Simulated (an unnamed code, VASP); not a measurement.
# CeAs in two plane-wave programs, part 2 of 2

Wanted: the spread between two codes on one cell, functional and k mesh. The cell is taken from a series of VASP runs on this material, whose earlier steps may have relaxed, scaled or displaced it; both programs get it as it stands.

VASP 6.6.1 and the unnamed code.

So far: The starting structure; VASP: zone-centre phonons, PBEsol.

## Step 3: unnamed code: zone-centre phonons, PBEsol

Level of this step: the unnamed code beside VASP: Kohn-Sham DFT, plane waves, PBEsol (unnamed code).

The unnamed code runs on its default PAW (the set named soft_2) files.

The same cell, functional, mesh and smearing now go to the unnamed code, which takes its cutoff from its data sets.

File input.yaml:

```yaml
crystal:
  lattice:
    - [0.0, 2.9301313728, 2.9301313728]
    - [2.9301313728, 0.0, 2.9301313728]
    - [2.9301313728, 2.9301313728, 0.0]
  atoms:
    - { symbol: Ce, position: [0.0, 0.0, 0.0] }
    - { symbol: As, position: [0.5, 0.5, 0.5] }
hamiltonian:
  xc: pbesol
  pseudopotentials: { kind: paw }
kpoints:
  mp_grid: { grid: [12, 12, 12] }
scf:
  occupations: { method: gaussian, width: 0.05 }
phonons:
  method: dfpt
  qpoints: [[0, 0, 0]]
```

Started as:

```bash
$ dft run input.yaml --threads 4 --pin off --max-ram 9216MiB --backend cpu --events-out ev --progress --plain --runs-dir out
```

Numbers of over 12 decimals in the logs are rounded to 6 here.

Output:

```text
band count auto-derived: 24 (N_el = 27.0; filled up to band 14; 18 by the electrons, moments and atoms)
Engine: dft, aarch64-unknown-linux-gnu
Pseudopotentials: kind: paw
Pseudopotential: Ce, paw, valence charge 12, recommended cutoff 420 eV (normal), Ce.paw
Pseudopotential: As, paw, valence charge 15, recommended cutoff 420 eV (normal), As.paw
Functional definition: PBEsol
  exchange = pbesol_x
  correlation = pbesol_c
Crystal: 2 atoms, lattice volume = 50.314 Å³
Basis set: ecut = 420 eV, 941 PW (Γ), exchange–correlation on 60×60×60 points (8 copies of the dense FFT grid, shifted against one another)
Bands: 24, of which v1, the nominal top of the filled ones, is band 14 counted from 1 (13 counted from 0)
Symmetry: 48 space group operations
k-points: 163 of 1728 (irreducible under 8 space group operations, time reversal used)
Non-local potential: Ce, projectors of the file, l = 0: 3, l = 1: 2, l = 2: 2, l = 3: 3
Non-local potential: As, projectors of the file, l = 0: 2, l = 1: 2, l = 2: 3, l = 3: 1
PAW form: soft (Blöchl's): semilocal exchange-correlation on the pseudo side does not see the compensation charge
PAW frozen core: Ce, regenerated for the run's functional, and the local potential with it (the file was generated under x = pbe(κ = 0.804, μ = 0.219515), c = pbe(β = 0.066725))
PAW frozen core: As, regenerated for the run's functional, and the local potential with it (the file was generated under x = pbe(κ = 0.804, μ = 0.219515), c = pbe(β = 0.066725))
PAW one-centre angular grid: Ce, 590 points (default); XC on 64 Gauss nodes
PAW one-centre angular grid: As, 590 points (default); XC on 64 Gauss nodes
Initial density: superposition of atomic densities (neutral atoms: chi_scale 0, normalization atom), corrected by the library's trained network
Initial wavefunctions: pseudopotential atomic-orbital guess
Functional: x = pbesol(κ = 0.804, μ = 0.123457), c = pbesol(β = 0.046)
SCF iter   1: F=—  HF=-11300.575734 eV  |F-HF|=—  |Δ(HF+E_count)|=         —  Δρ=5.45e-3  dr2=1.45e-2  ethr=1.77e-3  ⟨swp⟩=5.9  Hψ=18639  notcnv=0
preconditioner: auto → Kerker (q_TF=auto, 2.459 Å⁻¹)  [metal: Δε(μ)=0.007 eV  Ē_g=10.813 eV  σ=0.050 eV  W_gap=0.08  n_scr=14 (ndim 8)  ℏωp=20.3 eV  f_vac=0.003  D(μ)=5.21/eV (n_scr^D=64)]
SCF iter   2: F=—  HF=-11300.573565 eV  |F-HF|=—  |Δ(HF+E_count)|=   2.17e-3  Δρ=3.05e-3  dr2=4.71e-3  ethr=5.39e-5  ⟨swp⟩=2.1  Hψ=6463  notcnv=0  defer=158
SCF iter   3: F=—  HF=-11300.572942 eV  |F-HF|=—  |Δ(HF+E_count)|=   6.23e-4  Δρ=4.82e-4  dr2=1.74e-4  ethr=1.74e-5  ⟨swp⟩=3.0  Hψ=6484  notcnv=0  defer=158
SCF iter   4: F=—  HF=-11300.572852 eV  |F-HF|=—  |Δ(HF+E_count)|=   8.97e-5  Δρ=2.82e-4  dr2=4.36e-5  ethr=6.44e-7  ⟨swp⟩=2.0  Hψ=5505  notcnv=0  defer=158
SCF iter   5: F=—  HF=-11300.572847 eV  |F-HF|=—  |Δ(HF+E_count)|=   4.64e-6  Δρ=6.18e-5  dr2=1.35e-6  ethr=1.62e-7  ⟨swp⟩=2.7  Hψ=5357  notcnv=0  defer=158
SCF iter   6: F=—  HF=-11300.572845 eV  |F-HF|=—  |Δ(HF+E_count)|=   2.30e-6  Δρ=2.52e-5  dr2=2.65e-7  ethr=5.02e-9  ⟨swp⟩=2.0  Hψ=5607  notcnv=0  defer=158
SCF iter   7: F=—  HF=-11300.572845 eV  |F-HF|=—  |Δ(HF+E_count)|=   2.98e-8  Δρ=3.69e-6  dr2=8.14e-9  ethr=9.80e-10  ⟨swp⟩=1.5  Hψ=3747  notcnv=0  defer=158
SCF iter   8: F=—  HF=-11300.572845 eV  |F-HF|=—  |Δ(HF+E_count)|=   1.50e-9  Δρ=1.01e-6  dr2=5.31e-10  ethr=3.01e-11  ⟨swp⟩=2.2  Hψ=5391  notcnv=0  defer=158
SCF iter   9: F=-11300.572845 eV  HF=-11300.572845 eV  |F-HF|=5.46e-12  |Δ(HF+E_count)|=  1.06e-10  Δρ=1.67e-7  dr2=8.82e-12  ethr=1.00e-12  ⟨swp⟩=8.5  Hψ=21371  notcnv=0
SCF 1 converged in 9 iterations: F = -11300.572845 eV  dr2 = 8.82e-12
  greatest PAW one-centre occupation: 0.999 electrons in one spin orbital (limit 2), on the As atom at site 1 (counted from 0), in its partial waves of l = 2
DFPT response loops at Γ: preconditioner auto → Kerker (q_TF=auto, 2.459 Å⁻¹) (partly filled bands, converged f_vac=0.003); β = 1.00, the filter's whole step (`scf.mixing.beta` (0.50) is not read by the response loops under this deck's `scf.mixing.preconditioner`; to damp them name `kerker` or `kerker_dos`, under which they read `scf.mixing.beta`, and type it under 1.00, their step now; both keys bind the ground state too); Broyden in place of MSR1
SCF converged after 9 iterations
Free energy (F): -11300.572845 eV
Harris-Foulkes:  -11300.572845 eV  (|F-HF|=5.46e-12)
Internal energy: -11300.565603 eV  (E = F + TS)
E sigma→0 (E₀):  -11300.569224 eV
Entropy (-TS):   -0.007242 eV (-3.621 meV/atom)
Fermi energy:    12.527805 eV
--- Per-component energies (eV) ---
  E_band       = -215.421211
  E_kinetic    = 480.337073
  E_local      = -2128.854722  (includes V_loc(G=0)·N_el)
  E_nonlocal   = -715.087281
  E_hartree    = 1105.736701
  E_xc         = -303.674286
  E_vxc        = -330.560912  (∫ρ·V_xc dr)
  E_paw        = -7179.702679  (= ΣΔE_a)
  E_vpaw       = 267.271245  (= ΣTr[D̂ρ^β])
  E_aug_tail   = 0.000007  (compensation charges beyond the density's cutoff)
  E_ewald      = -2560.513140
  E_core_change = 1.192724  (= ΣΔE_core)
  E_smearing   = -0.007242  (= −TS)
  E_closure    = 0.000000  (closes the sum)
  Σ components = -11300.572845   (vs F -11300.572845, Δ=0.00e0)
--- Band table (eV; the first three rows and the last of 163) ---
  k-point 0: bands = [... 10 lower, 11.5392, 11.5392, 11.5392, 12.6290, 12.9803, 12.9803, 12.9803, 13.4966, ... 6 higher]
  k-point 1: bands = [... 10 lower, 11.2968, 11.4118, 11.4118, 12.5994, 12.9292, 12.9292, 12.9809, 13.2976, ... 6 higher]
  k-point 2: bands = [... 10 lower, 10.6373, 11.0719, 11.0719, 12.5463, 12.8492, 12.8492, 12.9827, 13.0853, ... 6 higher]
  k-point 162: bands = [... 10 lower, 9.9333, 10.7005, 10.7005, 12.6324, 12.6324, 12.8223, 12.8223, 12.8881, ... 6 higher]
--- Phonons (Γ-DFPT): 2 representative perturbations + reference, on 163 of 1728 k-points (Σ response iterations 9) ---
  k mesh reduced under 8 symmetry operations, with k and −k counted as one. Each operation leaves every solved perturbation unchanged. A smaller set is not used because it would not reduce the number of displacements times k-points to solve
  ASR residual: 9.329e-5 → 0.000e0 eV/Å²; symmetrization residual: 2.035e-6 eV/Å²
  ASR residual per site (eV/Å²): 6.16e-5 9.33e-5
  Γ frequencies (cm⁻¹): 0.00 0.00 0.00 191.87 191.87 191.87
  non-analytic LO–TO correction: not included (Born effective charges unavailable; polar crystals: no LO–TO splitting at Γ)
--- Phonons (arbitrary-q DFPT): 1 explicit q-point ---
  q = [0, 0, 0] (of the zone-centre solve; hermiticity 6.16e-7, symmetrization 3.75e-13): -0.00 -0.00 0.00 191.87 191.87 191.87
  sum rule: each row above includes the acoustic sum rule's correction from the zone centre's row sums; it moved no ω² by more than (0.58 cm⁻¹)²
```

Run time: 14 s. Hardware: 4 threads of Arm Neoverse V2, shared host; peak memory 0.84 GiB; 53 s of CPU time.

## Step 4: Side by side

Known differences besides the potentials themselves: the data sets hold 27 valence electrons in the unnamed code (default PAW (the set named soft_2) files) and 17 in VASP; the cutoff is 420 eV in the unnamed code and 500 eV in VASP; the unnamed code makes its cores anew for this functional, VASP keeps those of its PBE data sets. Total energies have different zeros and are not compared.

The two programs side by side:

```csv
quantity,unnamed code,VASP,difference
optical mode 1 to 3 (cm⁻¹),191.9,192.7,-0.41 %
```

Modes are paired by rising frequency and degeneracy, not by their patterns, so a pair may still set unlike modes beside each other.

## Step 5: Other set-ups

Further runs change the set-up of one program: the unnamed code's method, potentials or start, or VASP's data sets, cutoff or form of LDA. The table gives the unnamed code less VASP for each quantity, since a change that brings one quantity closer may part another.

```csv
run,optical mode 1 to 3 (%)
as above,-0.41
The unnamed code's all-electron LAPW method,-0.37
```

The further unnamed-code run took 58 s on 4 threads of Arm Neoverse V2, shared host.

## Step 6: What came out

| Quantity | Value |
| --- | --- |
| r.m.s. difference of the optical zone-centre modes, each program's sorted by frequency (zone-centre phonons, PBEsol) | 0.78 cm⁻¹ |

The r.m.s. difference of the optical zone-centre modes, each program's sorted by frequency is 0.78 cm⁻¹ (zone-centre phonons, PBEsol). For zone-centre phonons, PBEsol, no further run moves any of the tabulated differences by more than a quarter of its size. Such differences can come from data sets, numerical settings and the points named under the comparisons, not from the functional's error against experiment.

[Lines on the potential files, build, host, timing and source positions are cut from VASP's logs without a mark.]

[Logs are printed without paths, hosts, clocks, repeated set-up lines and the standing remarks that a program may print on its own settings, such as how far it seeks lower states.]

[Hosts, paths, dates, database ids (printed as entryN), source tags and the programs' standing remarks are cut or masked in the printed files.]
